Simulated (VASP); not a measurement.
# KMnF3: single point with PBEsol+U

The system is KMnF3.

```
K Mn F
1.0
     4.18690    0.00000    0.00000
     0.00000    4.18690    0.00000
     0.00000    0.00000    4.18690
K Mn F
1 1 3
Direct
  0.50000 0.50000 0.50000
  0.00000 0.00000 0.00000
  0.50000 0.00000 0.00000
  0.00000 0.50000 0.00000
  0.00000 0.00000 0.50000
```

| Property | Result |
| --- | --- |
| Program | VASP 6.6.1 |
| Task | single point |
| Functional | PBEsol |
| Potentials or basis | VASP PAW PBE potentials, release 64 (K_sv, Mn_pv, F) |
| Cutoff | 520 eV |
| k mesh | 5 × 5 × 5 |
| Occupations | gaussian, width 0.05 eV |
| Spin | collinear spin, ferromagnetic start |
| Starting moments | [0.0, 4.0, 0.0, 0.0, 0.0] μB |
| Hubbard terms | Mn d U = 2 eV |
| Further INCAR settings | ALGO = Fast; EDIFF = 1e-07 |

```json
{"Pressure": "0.0 GPa", "Band gap on the k mesh": "1.98 eV, indirect (least direct gap 3.64 eV)", "Net moment": "5.00 μB per cell", "Site moments": "K +0.00; Mn +4.62; F +0.05 μB", "Valence electrons inside the program's atomic spheres": "K 7.54; Mn 11.32; F 6.08"}
```

Levels at points of the mesh, in eV from the valence-band top:
Spin up:
```
           k point  band 20  band 21  band 22  band 23  band 24  band 25  band 26  band 27
(0.00, 0.00, 0.00)    -2.74    -2.74    -2.74    -2.17    -2.17     1.98     5.90     5.90
```
Spin down:
```
           k point  band 16  band 17  band 18  band 19  band 20  band 21  band 22  band 23
(0.00, 0.00, 0.00)    -4.40    -4.22    -4.22    -4.22     2.56     3.15     3.15     3.15
```

Eigenvalues of the final occupation matrices:
| site | spin | trace | eigenvalues |
| --- | --- | --- | --- |
| site 2 d | 1 | 4.79 | 0.94 0.94 0.94 0.98 0.98 |
| site 2 d | 2 | 0.21 | 0.02 0.02 0.02 0.07 0.07 |

Wall time 73 s on 1 thread of AMD EPYC 9R45 96-Core Processor (Zen 5), with other jobs on the host, peak memory 0.19 GiB.

Caveat: the PAW data sets were made with another functional, which shifts forces and pressure a little; an odd mesh through Γ misses points on the zone boundary, where band edges often lie; a cell with one magnetic atom can't hold antiferromagnetic order, which such compounds often take. The state reached can hang on the start; a lower one may exist.
